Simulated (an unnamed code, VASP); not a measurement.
# TiO2 (Rutile): VASP beside the unnamed code, part 2 of 2

Aim: how closely do two programs agree when they are given the same cell, functional and k mesh? The cell is taken from a series of runs on this material, whose earlier steps may have relaxed, scaled, displaced or heated it; both programs get it as it stands.

VASP 6.6.1 and the unnamed code, in part a development build.

So far: The starting structure; VASP: single point, HSE06.

**3. The unnamed code: single point, HSE06**

Level of this step: the unnamed code beside VASP: Kohn-Sham DFT, plane waves, HSE06 (unnamed code).

The unnamed code runs on its PAW soft_1 files.

The same cell, functional and mesh now go to the unnamed code, which takes its cutoff from its data sets.

Contents of input.yaml:

```yaml
crystal:
  lattice:
    - [4.5922, 0.0, 0.0]
    - [0.0, 4.5922, 0.0]
    - [0.0, 0.0, 2.9574]
  atoms:
    - { symbol: Ti, position: [0.5, 0.5, 0.5] }
    - { symbol: Ti, position: [0.0, 0.0, 0.0] }
    - { symbol: O, position: [0.8042133099, 0.1957866901, 0.5] }
    - { symbol: O, position: [0.6957866901, 0.6957866901, 0.0] }
    - { symbol: O, position: [0.1957866901, 0.8042133099, 0.5] }
    - { symbol: O, position: [0.3042133099, 0.3042133099, 0.0] }
kpoints:
  mp_grid: { grid: [3, 3, 5] }
scf:
  occupations: { method: fixed }
hamiltonian:
  xc: hse06
  pseudopotentials: { kind: paw, paw: { folder: soft_1 } }
output:
  efg: { quadrupole_moments_barn: { Ti: 0.302, O: -0.02558 } }
```

Launch:

```bash
> dft run input.yaml --threads 4 --pin off --max-ram 8192MiB --backend cpu --events-out ev --progress --plain --runs-dir out
```

Numbers of over 12 decimals in the logs are rounded to 6 here.

The program printed:

```text
Engine: dft (development build), aarch64-unknown-linux-gnu
Pseudopotentials: kind: paw
Pseudopotential: Ti, paw, valence charge 12, recommended cutoff 420 eV (normal), soft_1/Ti.paw
Pseudopotential: O, paw, valence charge 6, recommended cutoff 420 eV (normal), soft_1/O.paw
Functional definition: HSE06
  parameter a = 0.25
  parameter omega = 0.11/bohr
  exchange = pbe_x - a*pbe_x_sr(omega) + a*exact_x_sr(omega)
  correlation = pbe_c
davidson cushion auto → on  (no smearing: the cushion is to keep the highest requested band from converging to the state above it; pin scf.eigensolver.cushion to override)
Crystal: 6 atoms, lattice volume = 62.367 Å³
Basis set: ecut = 420 eV, 1217 PW (Γ)
Bands: 30, of which v1, the nominal top of the filled ones, is band 24 counted from 1 (23 counted from 0)
Symmetry: 16 space group operations
Space group: P42/mnm (ITA 136), of the structure as read, at distance tolerance 4.0e-5 Å
k-points: 9 of 45
Non-local potential: Ti, projectors of the file, l = 0: 3, l = 1: 2, l = 2: 3, l = 3: 1
Non-local potential: O, projectors of the file, l = 0: 2, l = 1: 2, l = 2: 1
PAW form: soft (Blöchl's): semilocal exchange-correlation on the pseudo side does not see the compensation charge
PAW frozen core: Ti, regenerated for the run's functional, and the local potential with it (the file was generated under x = pbe(κ = 0.804, μ = 0.219515), c = pbe(β = 0.066725))
PAW frozen core: O, regenerated for the run's functional, and the local potential with it (the file was generated under x = pbe(κ = 0.804, μ = 0.219515), c = pbe(β = 0.066725))
PAW one-centre angular grid: Ti, 590 points (default); XC on 64 Gauss nodes
PAW one-centre angular grid: O, 110 points (default); XC on 96 Gauss nodes
Initial density: superposition of atomic densities (chi_scale 0.1, normalization cell, long waves kept (reshape's long-wave potential 0.00 eV rms))
Initial wavefunctions: pseudopotential atomic-orbital guess
Functional: x = pbe(κ = 0.804, μ = 0.219515), c = pbe(β = 0.066725), warm-up for x = pbe(κ = 0.804, μ = 0.219515) + 0.25 (exact − pbe) at short range (hse, ω = 0.207870 Å⁻¹), c = pbe(β = 0.066725); HSE06 as pw.x's `hse` composes it (authors' and Libxc's form: `xc: wpbeh`)
iter 1 solved again at ethr=5.46e-3 eV; its pass at ethr=1.00e-1 eV (dr2=2.62e0 eV) is discarded
SCF iter   1: F=—  HF=-7277.505107 eV  |F-HF|=—  |Δ(HF+E_count)|=         —  Δρ=6.57e-2  dr2=2.62e0  ethr=5.46e-3  ⟨swp⟩=3.0  Hψ=1410  notcnv=0
preconditioner: auto → none  [insulator: Δε(μ)=2.134 eV  Ē_g=9.705 eV  n_scr=18 (ndim 8)  ℏωp=26.6 eV  f_vac=0.000]
SCF iter   2: F=—  HF=-7277.628454 eV  |F-HF|=—  |Δ(HF+E_count)|=   1.23e-1  Δρ=7.31e-2  dr2=2.81e0  ethr=5.45e-3  ⟨swp⟩=3.0  Hψ=746  notcnv=0
SCF iter   3: F=—  HF=-7277.327657 eV  |F-HF|=—  |Δ(HF+E_count)|=   3.01e-1  Δρ=3.33e-2  dr2=7.20e-1  ethr=5.45e-3  ⟨swp⟩=3.0  Hψ=650  notcnv=0
SCF iter   4: F=—  HF=-7277.296647 eV  |F-HF|=—  |Δ(HF+E_count)|=   3.10e-2  Δρ=1.64e-2  dr2=1.76e-1  ethr=1.50e-3  ⟨swp⟩=2.0  Hψ=594  notcnv=0
iter 5 solved again at ethr=5.76e-6 eV; its pass at ethr=3.66e-4 eV (dr2=2.77e-3 eV) is discarded
SCF iter   5: F=—  HF=-7277.293815 eV  |F-HF|=—  |Δ(HF+E_count)|=   2.83e-3  Δρ=2.23e-3  dr2=2.60e-3  ethr=5.76e-6  ⟨swp⟩=3.4  Hψ=1376  notcnv=0
SCF iter   6: F=-7277.294584 eV  HF=-7277.294556 eV  |F-HF|=2.73e-5  |Δ(HF+E_count)|=   7.41e-4  Δρ=4.43e-4  dr2=7.99e-5  ethr=5.41e-6  ⟨swp⟩=3.0  Hψ=611  notcnv=0
SCF 1 stopped early in 6 iterations: F = -7277.294584 eV  dr2 = 7.99e-5
  greatest PAW one-centre occupation: 0.999 electrons in one spin orbital (limit 2), on the Ti atom at site 1 (counted from 0), in its partial waves of l = 0
Initial density: handed on by an earlier stage of this run
Initial wavefunctions: those handed on with the density
Functional: x = pbe(κ = 0.804, μ = 0.219515) + 0.25 (exact − pbe) at short range (hse, ω = 0.207870 Å⁻¹), c = pbe(β = 0.066725); HSE06 as pw.x's `hse` composes it (authors' and Libxc's form: `xc: wpbeh`)
Exchange kernel: α = 0.2500, screened, ω = 0.2079 Å⁻¹, Wigner–Seitz truncation, v(0) = 1018.0063 eV·Å³, q-mesh 3×3×5, nearest image of the exchange supercell L = 13.78 Å, pair-density grid 30×30×20, without the augmentation charges, whose exchange is taken in its separable form by FFT convolution over the k-point mesh (sized by the pseudopotential files, 32×32×20 at the most), smooth part of the exact exchange by density-matrix convolution
Frozen-core exchange: fock
iter 1 solved again at ethr=1.28e-3 eV; its pass at ethr=1.00e-1 eV (dr2=6.17e-1 eV) is discarded
SCF iter   1: F=—  HF=-7276.088507 eV  |F-HF|=—  |Δ(HF+E_count)|=         —  Δρ=3.65e-2  dr2=1.05e0  ethr=1.28e-3  ⟨swp⟩=4.0  Hψ=1395  notcnv=0
[...]
SCF 2 stopped early in 6 iterations: F = -7275.774608 eV  dr2 = 9.63e-6
hybrid outer 1: dexx = +4.050e-2 eV
Exchange kernel: α = 0.2500, screened, ω = 0.2079 Å⁻¹, Wigner–Seitz truncation, v(0) = 1018.0063 eV·Å³, q-mesh 3×3×5, nearest image of the exchange supercell L = 13.78 Å, pair-density grid 30×30×20, without the augmentation charges, whose exchange is taken in its separable form by FFT convolution over the k-point mesh (sized by the pseudopotential files, 32×32×20 at the most), smooth part of the exact exchange by density-matrix convolution
Frozen-core exchange: fock
[...]
preconditioner: auto → none  [insulator: Δε(μ)=3.385 eV  Ē_g=11.675 eV  n_scr=18 (ndim 8)  ℏωp=26.6 eV  f_vac=0.018]
[...]
SCF iter   3: F=—  HF=-7275.821249 eV  |F-HF|=—  |Δ(HF+E_count)|=   4.60e-5  Δρ=8.96e-5  dr2=1.86e-6  ethr=3.76e-9  ⟨swp⟩=3.7  Hψ=1401  notcnv=0
SCF iter   4: F=-7275.821249 eV  HF=-7275.821249 eV  |F-HF|=5.76e-9  |Δ(HF+E_count)|=   7.25e-7  Δρ=1.27e-5  dr2=2.88e-8  ethr=3.76e-9  ⟨swp⟩=2.3  Hψ=600  notcnv=0
SCF 4 converged in 4 iterations: F = -7275.821249 eV  dr2 = 2.88e-8
  greatest PAW one-centre occupation: 0.999 electrons in one spin orbital (limit 2), on the Ti atom at site 0 (counted from 0), in its partial waves of l = 0
hybrid outer 3: dexx = +2.493e-5 eV, Δε = 1.24e-2 eV (about 2.67e-3 eV left of the loop's levels)
Exchange kernel: α = 0.2500, screened, ω = 0.2079 Å⁻¹, Wigner–Seitz truncation, v(0) = 1018.0063 eV·Å³, q-mesh 3×3×5, nearest image of the exchange supercell L = 13.78 Å, pair-density grid 30×30×20, without the augmentation charges, whose exchange is taken in its separable form by FFT convolution over the k-point mesh (sized by the pseudopotential files, 32×32×20 at the most), smooth part of the exact exchange by density-matrix convolution
Frozen-core exchange: fock
SCF iter   1: F=—  HF=-7275.821281 eV  |F-HF|=—  |Δ(HF+E_count)|=         —  Δρ=9.50e-5  dr2=7.11e-6  ethr=1.04e-8  ⟨swp⟩=4.0  Hψ=805  notcnv=0
preconditioner: auto → none  [insulator: Δε(μ)=3.374 eV  Ē_g=11.666 eV  n_scr=18 (ndim 8)  ℏωp=26.6 eV  f_vac=0.018]
SCF iter   2: F=—  HF=-7275.821280 eV  |F-HF|=—  |Δ(HF+E_count)|=   5.47e-7  Δρ=1.05e-4  dr2=5.44e-6  ethr=1.04e-8  ⟨swp⟩=4.0  Hψ=872  notcnv=0
iter 3 solved again at ethr=1.59e-10 eV; its pass at ethr=1.04e-8 eV (dr2=7.62e-8 eV) is discarded
SCF iter   3: F=-7275.821279 eV  HF=-7275.821279 eV  |F-HF|=3.62e-8  |Δ(HF+E_count)|=   1.32e-6  Δρ=1.90e-5  dr2=7.84e-8  ethr=1.59e-10  ⟨swp⟩=3.6  Hψ=1389  notcnv=0
SCF 5 converged in 3 iterations: F = -7275.821279 eV  dr2 = 7.84e-8
hybrid outer 4: dexx = +1.233e-6 eV, Δε = 2.02e-3 eV (about 9.20e-4 eV left of the loop's levels)
Exchange kernel: α = 0.2500, screened, ω = 0.2079 Å⁻¹, Wigner–Seitz truncation, v(0) = 1018.0063 eV·Å³, q-mesh 3×3×5, nearest image of the exchange supercell L = 13.78 Å, pair-density grid 30×30×20, without the augmentation charges, whose exchange is taken in its separable form by FFT convolution over the k-point mesh (sized by the pseudopotential files, 32×32×20 at the most), smooth part of the exact exchange by density-matrix convolution
Frozen-core exchange: fock
SCF iter   1: F=—  HF=-7275.821280 eV  |F-HF|=—  |Δ(HF+E_count)|=         —  Δρ=2.87e-5  dr2=4.98e-7  ethr=2.08e-9  ⟨swp⟩=4.8  Hψ=674  notcnv=0
preconditioner: auto → none  [insulator: Δε(μ)=3.372 eV  Ē_g=11.664 eV  n_scr=18 (ndim 8)  ℏωp=26.6 eV  f_vac=0.018]
SCF iter   2: F=—  HF=-7275.821280 eV  |F-HF|=—  |Δ(HF+E_count)|=   7.24e-8  Δρ=2.81e-5  dr2=3.08e-7  ethr=1.04e-9  ⟨swp⟩=4.0  Hψ=749  notcnv=0
iter 3 solved again at ethr=4.13e-11 eV; its pass at ethr=6.41e-10 eV (dr2=1.98e-8 eV) is discarded
SCF iter   3: F=-7275.821280 eV  HF=-7275.821280 eV  |F-HF|=1.09e-8  |Δ(HF+E_count)|=   7.05e-8  Δρ=8.84e-6  dr2=2.08e-8  ethr=4.13e-11  ⟨swp⟩=2.9  Hψ=1298  notcnv=0
SCF 6 converged in 3 iterations: F = -7275.821280 eV  dr2 = 2.08e-8
hybrid outer 5: dexx = +8.244e-8 eV, Δε = 5.00e-4 eV (about 2.47e-4 eV left of the loop's levels)
hybrid SCF converged: 5 outer / 21 inner (+6 warm-up), |dexx| = 8.24e-8 eV, tail = 2.88e-8 eV
Stability not checked: this state was not tested for a lower state beside it, because the functional holds exact exchange (a hybrid, or Hartree-Fock), whose exchange loop this test does not read (fock_operator; see scf.lower_state_search)
Free energy (F): -7275.821280 eV
Frozen-core exchange: fock
Harris-Foulkes:  -7275.821280 eV  (|F-HF|=1.09e-8)
Internal energy: -7275.821280 eV  (E = F + TS)
E sigma→0 (E₀):  -7275.821280 eV
Fermi energy:    8.132303 eV
--- Per-component energies (eV) ---
  E_band       = -509.058739
  E_kinetic    = 1234.554251
  E_local      = -3166.705183  (includes V_loc(G=0)·N_el)
  E_nonlocal   = 311.930051
  E_hartree    = 1191.358559
  E_xc         = -418.521159
  E_vxc        = -525.231115  (∫ρ·V_xc dr)
  E_exx        = -157.031224  (= α·E_x^exact, valence–valence)
  E_paw        = -2672.563105  (= ΣΔE_a)
  E_vpaw       = -432.266420  (= ΣTr[D̂ρ^β])
  E_aug_tail   = 0.002909  (compensation charges beyond the density's cutoff)
  E_ewald      = -3598.391290
  E_core_change = -0.455090  (= ΣΔE_core)
  E_smearing   = -0.000000  (= −TS)
  E_closure    = -0.000000  (closes the sum)
  Σ components = -7275.821280   (vs F -7275.821280, Δ=0.00e0)
--- PAW observables at the nuclei: V_zz in 10²¹ V/m², potentials from the cell's mean, atoms counted from 1 ---
  atom   1  Ti V_zz =    -2.361302   η = 0.1146   by run symmetry: allowed   C_q = -17.2430 MHz
            electrostatic potential = -2525.660936 V   contact ρ = 57450.166909 e/Å³
  atom   2  Ti V_zz =    -2.361302   η = 0.1146   by run symmetry: allowed   C_q = -17.2430 MHz
            electrostatic potential = -2525.660936 V   contact ρ = 57450.166909 e/Å³
  atom   3  O  V_zz =    -3.361346   η = 0.7978   by run symmetry: allowed   C_q = +2.0791 MHz
            electrostatic potential = -624.773442 V   contact ρ = 2160.024318 e/Å³
  atom   4  O  V_zz =    -3.361346   η = 0.7978   by run symmetry: allowed   C_q = +2.0791 MHz
            electrostatic potential = -624.773442 V   contact ρ = 2160.024318 e/Å³
  atom   5  O  V_zz =    -3.361346   η = 0.7978   by run symmetry: allowed   C_q = +2.0791 MHz
            electrostatic potential = -624.773442 V   contact ρ = 2160.024318 e/Å³
  atom   6  O  V_zz =    -3.361346   η = 0.7978   by run symmetry: allowed   C_q = +2.0791 MHz
            electrostatic potential = -624.773442 V   contact ρ = 2160.024318 e/Å³
--- Band table (eV; the first three rows and the last of 9) ---
  k-point 0: bands = [... 20 lower, 7.3799, 7.6880, 7.6880, 8.1323, 11.5039]
  k-point 1: bands = [... 20 lower, 5.9921, 6.9389, 6.9389, 7.8385, 11.9226]
  k-point 2: bands = [... 20 lower, 5.4940, 6.4782, 6.4782, 6.5346, 12.2364]
  k-point 8: bands = [... 20 lower, 6.1987, 6.5778, 6.9097, 7.3013, 11.8007]
  guard bands above this table: 5 of the run's 30 bands. The solve was not asked for them (output.publish_guard_bands: true or output.eigenvalues: true publishes all)
fft plans: ranked — 4 lengths (probe disabled); 13 noted on the structural route
```

Run time: 9.3 s. Hardware: 4 threads of Arm Neoverse V2, shared host; peak memory 0.73 GiB.

**4. Side by side**

Known differences besides the potentials themselves: exact exchange at q = 0 is treated differently, which shows on coarse meshes; VASP keeps PBE cores, the unnamed code makes them for the functional; fixed occupations in the unnamed code, narrow Gaussian smearing in VASP; the cutoff is 420 eV in the unnamed code and 520 eV in VASP; VASP takes a coarser grid for exact exchange (PRECFOCK = Fast). Total energies have different zeros and are not compared.

The two programs side by side:

| quantity | unnamed code | VASP | difference |
| --- | --- | --- | --- |
| gap on the k mesh (eV) | 3.372 | 3.336 | +0.035 |

A gap on the mesh is an upper bound, since the band edges may lie between its points.

**5. Results**

- difference in gap on the k mesh (single point, HSE06): 0.035 eV

In words: The difference in gap on the k mesh is 0.035 eV (single point, HSE06), within the 0.08 eV picked in this series as the mark of a large difference. How closely two codes agree says nothing of how well the functional describes the real material.

[Lines on the potential files, build, host, timing and source positions are cut from VASP's logs without a mark.]

[Logs are printed without paths, hosts, clocks, repeated set-up lines and the standing remarks that a program may print on its own settings, such as how far it seeks lower states.]

[Hosts, paths, dates, database ids (printed as entryN), source tags and the programs' standing remarks are cut or masked in the printed files.]

[VASP runs that did not converge can be left out without a line of their own.]
